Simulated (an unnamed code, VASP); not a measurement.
**KCl (Sylvite) in two plane-wave programs**

Wanted: the spread between two codes on one cell, functional and k mesh. The cell is taken from a series of runs on this material, whose earlier steps may have relaxed, scaled, displaced or heated it; both programs get it as it stands.

Program: the unnamed code. Level of theory: plane waves, with VASP 6.6.1 beside it; PBEsol with D3(BJ). Results are calculated unless marked as measured.

## Step 1: Starting point

Symmetry: Fm-3m, No. 225, cubic system. Conventional cell: a = 6.293 Å, b = 6.293 Å, c = 6.293 Å, α = 90.00°, β = 90.00°, γ = 90.00°. Nearest to K lie 6 Cl at 3.15 Å. Nearest to Cl lie 6 K at 3.15 Å. Farther neighbours and most contacts between anions are not listed.

Coordinates:

```cif
data_structure
_symmetry_space_group_name_H-M 'Fm-3m'
_symmetry_Int_Tables_number 225
_cell_length_a 6.2929
_cell_length_b 6.2929
_cell_length_c 6.2929
_cell_angle_alpha 90.000
_cell_angle_beta 90.000
_cell_angle_gamma 90.000
_cell_volume 249.21
loop_
_atom_site_label
_atom_site_type_symbol
_atom_site_symmetry_multiplicity
_atom_site_Wyckoff_symbol
_atom_site_fract_x
_atom_site_fract_y
_atom_site_fract_z
_atom_site_occupancy
K1 K 4 a 0.00000 0.00000 0.00000 1
Cl1 Cl 4 b 0.50000 0.00000 0.00000 1
```

## Step 2: VASP: relaxation of cell and atoms, PBEsol with D3(BJ)

The relaxed volume is the usual yardstick between codes: in a stiff, nearly cubic crystal its relative difference is about their pressure difference at one cell divided by the bulk modulus.

Lines of VASP's logs that name or quote its potential files are left out.

Input file INCAR:

```
ALGO = Normal
EDIFF = 1E-6
EDIFFG = -0.005
ENCUT = 600
GGA = PS
IBRION = 2
ISIF = 3
ISMEAR = 0
IVDW = 12
LASPH = True
LCHARG = False
LREAL = False
LWAVE = False
NELM = 60
NSW = 80
PREC = Accurate
SIGMA = 0.02
```

Input file POSCAR:

```
KCl
1.0
    0.0000000000      3.1464700000      3.1464700000
    3.1464700000      0.0000000000      3.1464700000
    3.1464700000      3.1464700000      0.0000000000
K Cl
1 1
Direct
    0.0000000000      0.0000000000      0.0000000000
    0.5000000000      0.5000000000      0.5000000000
```

Input file KPOINTS:

```
k-points
0
Gamma
  6 6 6
```

The projector-augmented-wave data sets are K_sv and Cl (PBE family, release 64).

The run is started by

```bash
mpirun -np 1 vasp_std > vasp.out
```

Numbers of over 12 decimals in the logs are rounded to 6 here.

The program printed:

```text
[banner, memory and clock lines left out]
POSCAR found type information on POSCAR K Cl
 POSCAR found :  2 types and       2 ions
|                                                                             |
|                                                                             |
|     You enforced a specific xc type in the INCAR file but a different       |
|     [... a line on the potential file left out ...]
|     I HOPE YOU KNOW WHAT YOU ARE DOING!                                     |
|                                                                             |

 LDA part: xc-table for (Slater+PW92), standard interpolation
 POSCAR, INCAR and KPOINTS ok, starting setup
 FFT: planning ... GRIDC
 FFT: planning ... GRID_SOFT
 FFT: planning ... GRID
 WAVECAR not read
 entering main loop
N       E                     dE             d eps       ncg     rms          rms(c)
DAV:   1     0.117964677619E+03    0.11796E+03   -0.78523E+03   384   0.133E+03
DAV:   2    -0.807868521111E+00   -0.11877E+03   -0.11018E+03   500   0.294E+02
DAV:   3    -0.707090107130E+01   -0.62630E+01   -0.62338E+01   492   0.638E+01
DAV:   4    -0.727045756136E+01   -0.19956E+00   -0.19931E+00   696   0.101E+01
DAV:   5    -0.727149519190E+01   -0.10376E-02   -0.10376E-02   496   0.746E-01    0.320E+00
DAV:   6    -0.702442814707E+01    0.24707E+00   -0.46483E-01   464   0.394E+00    0.263E+00
DAV:   7    -0.701051512762E+01    0.13913E-01   -0.10878E-01   484   0.210E+00    0.152E+00
DAV:   8    -0.702086267904E+01   -0.10348E-01   -0.19103E-02   556   0.119E+00    0.184E-01
DAV:   9    -0.702150623166E+01   -0.64355E-03   -0.10644E-03   500   0.222E-01    0.941E-02
DAV:  10    -0.702208644261E+01   -0.58021E-03   -0.51458E-04   448   0.184E-01    0.168E-02
DAV:  11    -0.702210699145E+01   -0.20549E-04   -0.24798E-05   496   0.411E-02    0.117E-02
DAV:  12    -0.702211007185E+01   -0.30804E-05   -0.84694E-06   472   0.193E-02    0.479E-03
DAV:  13    -0.702211001008E+01    0.61776E-07   -0.96043E-07   376   0.840E-03
   1 F= -.73966247E+01 E0= -.73966247E+01  d E =-.739662E+01
[...]
2 F= -.74117732E+01 E0= -.74117732E+01  d E =-.151485E-01
[...]
3 F= -.74167016E+01 E0= -.74167016E+01  d E =-.200769E-01
       N       E                     dE             d eps       ncg     rms          rms(c)
DAV:   1    -0.701463730166E+01   -0.58432E-03   -0.58445E-02   472   0.247E+00    0.331E-01
DAV:   2    -0.701248133524E+01    0.21560E-02   -0.52163E-03   456   0.677E-01    0.123E-01
DAV:   3    -0.701201462285E+01    0.46671E-03   -0.14560E-03   644   0.333E-01    0.956E-02
DAV:   4    -0.701202900478E+01   -0.14382E-04   -0.61073E-05   696   0.478E-02    0.470E-02
DAV:   5    -0.701204265974E+01   -0.13655E-04   -0.45435E-05   668   0.360E-02    0.746E-03
DAV:   6    -0.701204202943E+01    0.63031E-06   -0.13325E-06   380   0.127E-02
   4 F= -.74167984E+01 E0= -.74167984E+01  d E =-.201737E-01
[... lines that VASP prints between these steps are left out, but for these:]
 ZBRENT: extrapolating
 reached required accuracy - stopping structural energy minimisation
```

From OUTCAR (step 2):

```text
 ion  position               nearest neighbor table
   1  0.000  0.000  0.000-   2 3.15   2 3.15   2 3.15   2 3.15   2 3.15   2 3.15
   2  0.500  0.500  0.500-   1 3.15   1 3.15   1 3.15   1 3.15   1 3.15   1 3.15

----------------------------------------------------------------------------------------

  volume of cell :      62.3018

  direct lattice vectors                    reciprocal lattice vectors
     0.000000000  3.146470000  3.146470000    -0.158908237  0.158908237  0.158908237
     3.146470000  0.000000000  3.146470000     0.158908237 -0.158908237  0.158908237
     3.146470000  3.146470000  0.000000000     0.158908237  0.158908237 -0.158908237

 Following reciprocal coordinates:
            Coordinates               Weight
  0.000000  0.000000  0.000000      1.000000
  0.166667  0.000000  0.000000      8.000000
  0.333333  0.000000  0.000000      8.000000
  0.500000  0.000000  0.000000      4.000000
  0.166667  0.166667  0.000000      6.000000
  0.333333  0.166667  0.000000     24.000000
  0.500000  0.166667  0.000000     24.000000
 -0.333333  0.166667  0.000000     24.000000
 -0.166667  0.166667  0.000000     12.000000
  0.333333  0.333333  0.000000      6.000000
  0.500000  0.333333  0.000000     24.000000
 -0.333333  0.333333  0.000000     12.000000
  0.500000  0.500000  0.000000      3.000000
  0.500000  0.333333  0.166667     24.000000
 -0.333333  0.333333  0.166667     24.000000
 -0.333333  0.500000  0.166667     12.000000
   k-points           NKPTS =     16   k-points in BZ     NKDIM =     16   number of bands    NBANDS=     12
[...]
1     -28.4670      2.00000
      2     -13.7783      2.00000
      3     -11.9958      2.00000
      4     -11.9958      2.00000
      5     -11.9958      2.00000
      6      -1.5954      2.00000
      7      -1.5954      2.00000
      8      -1.5954      2.00000
      9       3.6738      0.00000
     10       6.7159      0.00000
     11       6.7159      0.00000
     12       6.7159      0.00000

 k-point     2 :       0.1667    0.0000    0.0000
  band No.  band energies     occupation
      1     -28.4629      2.00000
      2     -13.8385      2.00000
      3     -11.9987      2.00000
      4     -11.9987      2.00000
      5     -11.9189      2.00000
      6      -1.9650      2.00000
      7      -1.7021      2.00000
      8      -1.7021      2.00000
      9       4.3611      0.00000
     10       6.5421      0.00000
     11       7.0907      0.00000
     12       7.0907      0.00000

 k-point     3 :       0.3333    0.0000    0.0000
  band No.  band energies     occupation
      1     -28.4547      2.00000
      2     -13.9468      2.00000
      3     -12.0044      2.00000
      4     -12.0044      2.00000
      5     -11.7759      2.00000
      6      -2.5652      2.00000
      7      -1.9019      2.00000
      8      -1.9019      2.00000
      9       5.5812      0.00000
     10       6.7202      0.00000
     11       8.1134      0.00000
     12       8.1134      0.00000

 k-point     4 :       0.5000    0.0000    0.0000
  band No.  band energies     occupation
      1     -28.4506      2.00000
      2     -13.9963      2.00000
      3     -12.0072      2.00000
      4     -12.0072      2.00000
      5     -11.7085      2.00000
      6      -2.8226      2.00000
      7      -1.9959      2.00000
      8      -1.9959      2.00000
      9       6.0324      0.00000
     10       7.1727      0.00000
     11       9.1175      0.00000
     12       9.1175      0.00000

------------------------ aborting loop because EDIFF is reached ----------------------------------------

 Edisp (eV)   -0.40476

 E8    (eV) :    -0.2746

  FORCE on cell =-STRESS in cart. coord.  units (eV):
  Direction    XX          YY          ZZ          XY          YZ          ZX
  --------------------------------------------------------------------------------------
  augment   -10.91687   -10.91687   -10.91687     0.00001     0.00001     0.00001
  -------------------------------------------------------------------------------------
  Total       0.00242     0.00242     0.00242     0.00000    -0.00000     0.00000
  in kB       0.06713     0.06713     0.06713     0.00000    -0.00000     0.00000
  external pressure =        0.07 kB  Pullay stress =        0.00 kB

 VOLUME and BASIS-vectors are now :
 -----------------------------------------------------------------------------
  energy-cutoff  :      600.00
  volume of cell :       57.83
      direct lattice vectors                 reciprocal lattice vectors
     0.000000000  3.069353821  3.069353821    -0.162900737  0.162900737  0.162900737
     3.069353821  0.000000000  3.069353821     0.162900737 -0.162900737  0.162900737
     3.069353821  3.069353821 -0.000000000     0.162900737  0.162900737 -0.162900737

 POSITION                                       TOTAL-FORCE (eV/Angst)
 -----------------------------------------------------------------------------------
      3.06935      0.00000      3.06935        -0.000000     -0.000000      0.000000
      3.06935      3.06935      3.06935         0.000000      0.000000     -0.000000
 -----------------------------------------------------------------------------------
    total drift:                                0.000000      0.000000      0.000000

  FREE ENERGIE OF THE ION-ELECTRON SYSTEM (eV)
  ---------------------------------------------------
  free  energy   TOTEN  =        -7.4167983632 eV

  energy  without entropy=       -7.4167983632  energy(sigma->0) =       -7.41679836

 reached required accuracy - stopping structural energy minimisation

[... 12 further parts left out ...]
```

CONTCAR:

```
KCl
   1.00000000000000
     0.0000000000000000    3.0693538209558859    3.0693538209558859
     3.0693538209558859    0.0000000000000000    3.0693538209558859
     3.0693538209558859    3.0693538209558859   -0.0000000000000000
  K               Cl
     1     1
Direct
     0.0000000000000000    1.0000000000000000    0.0000000000000000
     0.5000000000000000    0.5000000000000000    0.5000000000000000
```

## Step 3: unnamed code: relaxation of cell and atoms, PBEsol with D3(BJ)

The unnamed code runs on its default PAW (the set named soft_2) files.

The same cell, functional, mesh and smearing now go to the unnamed code.

Input file input.yaml:

```yaml
crystal:
  lattice:
    - [0.0, 3.14647, 3.14647]
    - [3.14647, 0.0, 3.14647]
    - [3.14647, 3.14647, 0.0]
  atoms:
    - { symbol: K, position: [0.0, 0.0, 0.0] }
    - { symbol: Cl, position: [0.5, 0.5, 0.5] }
kpoints:
  mp_grid: { grid: [6, 6, 6] }
hamiltonian:
  xc: pbesol
  dispersion: d3bj
scf:
  occupations: { method: gaussian, width: 0.02 }
output:
  forces: true
  stress: true
  eigenvalues: true
basis:
  ecutwfc: 420.0
relax:
  adjacent_minimum: "off"
  f_tol: 0.005
  max_steps: 60
  cell: { stress_tol: 0.03 }
```

The run is started by

```bash
dft run input.yaml --threads 4 --pin off --max-ram 8192MiB --backend cpu --events-out ev --progress --plain --runs-dir out
```

The program printed:

```text
Engine: dft, aarch64-unknown-linux-gnu
Pseudopotentials: kind: paw
Pseudopotential: K, paw, valence charge 9, recommended cutoff 420 eV (normal), K.paw
Pseudopotential: Cl, paw, valence charge 7, recommended cutoff 420 eV (normal), Cl.paw
Functional definition: PBEsol
  exchange = pbesol_x
  correlation = pbesol_c
Crystal: 2 atoms, lattice volume = 62.302 Å³
Basis set: ecut = 420 eV, 1243 PW (Γ), exchange–correlation on 60×60×60 points (8 copies of the dense FFT grid, shifted against one another)
Bands: 12, of which v1, the nominal top of the filled ones, is band 8 counted from 1 (7 counted from 0)
Symmetry: 48 space group operations
Space group: Fm-3m (ITA 225), of the structure as read, at distance tolerance 4.0e-5 Å
k-points: 16 of 216
Non-local potential: K, projectors of the file, l = 0: 3, l = 1: 2, l = 2: 2
Non-local potential: Cl, projectors of the file, l = 0: 2, l = 1: 2, l = 2: 2
PAW form: soft (Blöchl's): semilocal exchange-correlation on the pseudo side does not see the compensation charge
PAW frozen core: K, regenerated for the run's functional, and the local potential with it (the file was generated under x = pbe(κ = 0.804, μ = 0.219515), c = pbe(β = 0.066725))
PAW frozen core: Cl, regenerated for the run's functional, and the local potential with it (the file was generated under x = pbe(κ = 0.804, μ = 0.219515), c = pbe(β = 0.066725))
PAW one-centre angular grid: K, 110 points (default); XC on 64 Gauss nodes
PAW one-centre angular grid: Cl, 110 points (default); XC on 64 Gauss nodes
Initial density: superposition of atomic densities (neutral atoms: chi_scale 0, normalization atom), corrected by the library's trained network
Initial wavefunctions: pseudopotential atomic-orbital guess
Functional: x = pbesol(κ = 0.804, μ = 0.123457), c = pbesol(β = 0.046)
SCF iter   1: F=—  HF=-2581.117036 eV  |F-HF|=—  |Δ(HF+E_count)|=         —  Δρ=3.03e-3  dr2=7.54e-3  ethr=1.77e-3  ⟨swp⟩=6.1  Hψ=1226  notcnv=0
preconditioner: auto → none  [insulator: Δε(μ)=4.960 eV  Ē_g=15.103 eV  σ=0.020 eV  W_gap=1.00  n_scr=14 (ndim 8)  ℏωp=17.6 eV  f_vac=0.081  D(μ)=0.00/eV (n_scr^D=0)  ε∞_Penn≈2.4]
SCF iter   2: F=—  HF=-2581.113946 eV  |F-HF|=—  |Δ(HF+E_count)|=   3.09e-3  Δρ=9.39e-4  dr2=2.64e-4  ethr=4.71e-5  ⟨swp⟩=2.7  Hψ=476  notcnv=0
SCF iter   3: F=—  HF=-2581.113903 eV  |F-HF|=—  |Δ(HF+E_count)|=   4.25e-5  Δρ=3.60e-4  dr2=3.53e-5  ethr=1.65e-6  ⟨swp⟩=2.0  Hψ=250  notcnv=0
SCF iter   4: F=—  HF=-2581.113902 eV  |F-HF|=—  |Δ(HF+E_count)|=   1.19e-6  Δρ=4.95e-5  dr2=7.80e-7  ethr=2.21e-7  ⟨swp⟩=1.0  Hψ=192  notcnv=0
iter 5 did not close the SCF: its close was put off for the readings that it lacked (scf_convergence_deferred on its scf_iter line)
SCF iter   5: F=-2581.113902 eV  HF=-2581.113902 eV  |F-HF|=8.24e-10  |Δ(HF+E_count)|=   1.87e-8  Δρ=5.27e-6  dr2=2.22e-8  ethr=4.87e-9  ⟨swp⟩=3.0  Hψ=320  notcnv=0
SCF iter   6: F=-2581.113902 eV  HF=-2581.113902 eV  |F-HF|=1.38e-9  |Δ(HF+E_count)|=   8.16e-9  Δρ=1.83e-6  dr2=2.08e-9  ethr=1.39e-10  ⟨swp⟩=2.0  Hψ=633  notcnv=0
SCF 1 converged in 6 iterations: F = -2581.113902 eV  dr2 = 2.08e-9
  greatest PAW one-centre occupation: 0.987 electrons in one spin orbital (limit 2), on the K atom at site 0 (counted from 0), in its partial waves of l = 0
relax step   1: F+E_penalty+E_count = -2581.11390185 eV  Δ(F+E_penalty+E_count) = +0.000e0 eV  max|allowed force component| = 2.275e-29 eV/Å  Δτ_max = 0.0000 Å  P = -1.413 GPa  Ω = 62.302 Å³  (6 SCF iters, dr2 threshold 1.00e-7 eV, accepted)
[...]
relax step   2: F+E_penalty+E_count = -2581.13120653 eV  Δ(F+E_penalty+E_count) = -1.730e-2 eV  max|allowed force component| = 2.827e-30 eV/Å  Δτ_max = 0.0000 Å  P = -0.750 GPa  Ω = 59.774 Å³  energy of the carried Pulay correction = +1.162e-5 eV  (5 SCF iters, dr2 threshold 2.00e-7 eV, accepted)
[...]
relax step   3: F+E_penalty+E_count = -2581.13645401 eV  Δ(F+E_penalty+E_count) = -5.247e-3 eV  max|allowed force component| = 2.810e-30 eV/Å  Δτ_max = 0.0000 Å  P = +0.150 GPa  Ω = 57.155 Å³  energy of the carried Pulay correction = +2.417e-5 eV  (5 SCF iters, dr2 threshold 2.00e-7 eV, accepted)
[...]
relax step   4: F+E_penalty+E_count = -2581.13663151 eV  Δ(F+E_penalty+E_count) = -1.775e-4 eV  max|allowed force component| = 3.632e-30 eV/Å  Δτ_max = 0.0000 Å  P = -0.011 GPa  Ω = 57.575 Å³  energy of the carried Pulay correction = +2.212e-5 eV  (5 SCF iters, dr2 threshold 5.60e-8 eV, accepted)
[...]
relax step   5: F+E_penalty+E_count = -2581.13661141 eV  Δ(F+E_penalty+E_count) = +2.011e-5 eV  max|allowed force component| = 4.700e-30 eV/Å  Δτ_max = 0.0000 Å  P = -0.011 GPa  Ω = 57.575 Å³  stress off target by 1.14e-2 GPa  SCF on the basis re-selected at this cell (its energy is not comparable with the rows above)  (5 SCF iters)
basis re-selected at this cell: Δ(F+E_penalty+E_count) = +2.011e-5 eV, ΔP = +0.000 GPa vs the last step (what re-selecting the basis moved, of the pressure what is left beyond the Pulay correction that the steps carried, after the strain that the cell walked since its last selection, with what the two solves' SCF thresholds leave and, on support functions, any second-order correction that the steps lacked; it is no m [...]
SCF converged after 5 iterations
Free energy (F): -2581.136611 eV
Harris-Foulkes:  -2581.136611 eV  (|F-HF|=0.00e0)
Internal energy: -2581.136611 eV  (E = F + TS)
E sigma→0 (E₀):  -2581.136611 eV
Fermi energy:    3.982110 eV
--- Per-component energies (eV) ---
  E_band       = -122.169090
  E_kinetic    = 416.167856
  E_local      = -800.516245  (includes V_loc(G=0)·N_el)
  E_nonlocal   = 42.501101
  E_hartree    = 266.321891
  E_xc         = -240.325187
  E_vxc        = -286.197359  (∫ρ·V_xc dr)
  E_paw        = -1403.686760  (= ΣΔE_a)
  E_vpaw       = -26.768299  (= ΣTr[D̂ρ^β])
  E_aug_tail   = 0.000091  (compensation charges beyond the density's cutoff)
  E_ewald      = -861.378904
  E_disp       = -0.406771  (pairwise vdW)
  E_core_change = 0.186317  (= ΣΔE_core)
  E_smearing   = -0.000000  (= −TS)
  E_closure    = -0.000000  (closes the sum)
  Σ components = -2581.136611   (vs F -2581.136611, Δ=0.00e0)
--- Forces (eV/Å), atoms counted from 1 ---
  atom   1  K     -0.00000000     0.00000000     0.00000000
  atom   2  Cl     0.00000000    -0.00000000    -0.00000000
  max |Σ_I F_I| component: 8.48e-30 eV/Å
--- Stress (GPa, compression-positive) ---
       -0.011422      -0.000000      -0.000000
       -0.000000      -0.011422      -0.000000
       -0.000000      -0.000000      -0.011422
  P = ⅓ Tr σ = -0.0114 GPa (-0.114 kbar)
--- Band table (eV; the first three rows and the last of 16) ---
  k-point 0: bands = [... 4 lower, -9.0520, 1.3377, 1.3377, 1.3377, 6.6264, 9.6302, 9.6302, 9.6302]
  k-point 1: bands = [... 4 lower, -8.9744, 0.9662, 1.2297, 1.2297, 7.3154, 9.4605, 10.0037, 10.0037]
  k-point 2: bands = [... 4 lower, -8.8300, 0.3628, 1.0275, 1.0275, 8.5261, 9.6567, 11.0218, 11.0218]
  k-point 15: bands = [... 4 lower, -8.9888, 0.7034, 0.8377, 0.9386, 8.4518, 10.3432, 10.6557, 11.7240]
--- Relaxed structure (4 steps of the walk, 4 accepted, 1 SCFs on fresh bases) ---
  F+E_penalty+E_count = -2581.13661141 eV   max|allowed force component| = 4.700e-30 eV/Å   (the final SCF, on the basis selected at the relaxed cell)
  cell:  # Å, volume = 57.5753 Å³
    - [0, 3.064799, 3.064799]
    - [3.064799, 0, 3.064799]
    - [3.064799, 3.064799, 0]
  atoms:
    - { symbol: K, position: [0, 0, 0] }
    - { symbol: Cl, position: [0.5, 0.5, 0.5] }
```

Wall time 1.3 s (4 threads of Arm Neoverse V2, shared host); peak memory 0.31 GiB.

Reading the cycles: dr2 is the Hartree energy of the density residual (eV), the measure of convergence; HF is the Harris–Foulkes estimate of the energy, which meets the free energy F at convergence.

## Step 4: Side by side

Known differences besides the potentials themselves: the cutoff is 420 eV in the unnamed code and 600 eV in VASP; the unnamed code makes its cores anew for this functional, VASP keeps those of its PBE data sets; the unnamed code adds a Pulay correction to the stress that steers its cell, VASP none. Total energies have different zeros and are not compared.

Both answers:

| quantity | unnamed code | VASP | difference |
| --- | --- | --- | --- |
| volume (Å³) | 57.58 | 57.83 | -0.44 % |
| edge a after relaxation, in the typed setting (Å) | 4.334 | 4.341 | -0.15 % |

## Step 5: What came out

| Item | Value |
| --- | --- |
| difference in volume (relaxation of cell and atoms, PBEsol with D3(BJ)) | -0.44 % |

What this shows: The difference in volume is -0.44 % (relaxation of cell and atoms, PBEsol with D3(BJ)), within the 1.2 % picked in this series as the mark of a large difference, as far as the stopping tolerances let one tell. How closely two codes agree says nothing of how well the functional describes the real material.

[Lines on the potential files, build, host, timing and source positions are cut from VASP's logs without a mark.]

[Logs are printed without paths, hosts, clocks, repeated set-up lines and the standing remarks that a program may print on its own settings, such as how far it seeks lower states.]

[Hosts, paths, dates, database ids (printed as entryN), source tags and the programs' standing remarks are cut or masked in the printed files.]

[VASP runs that did not converge can be left out without a line of their own.]
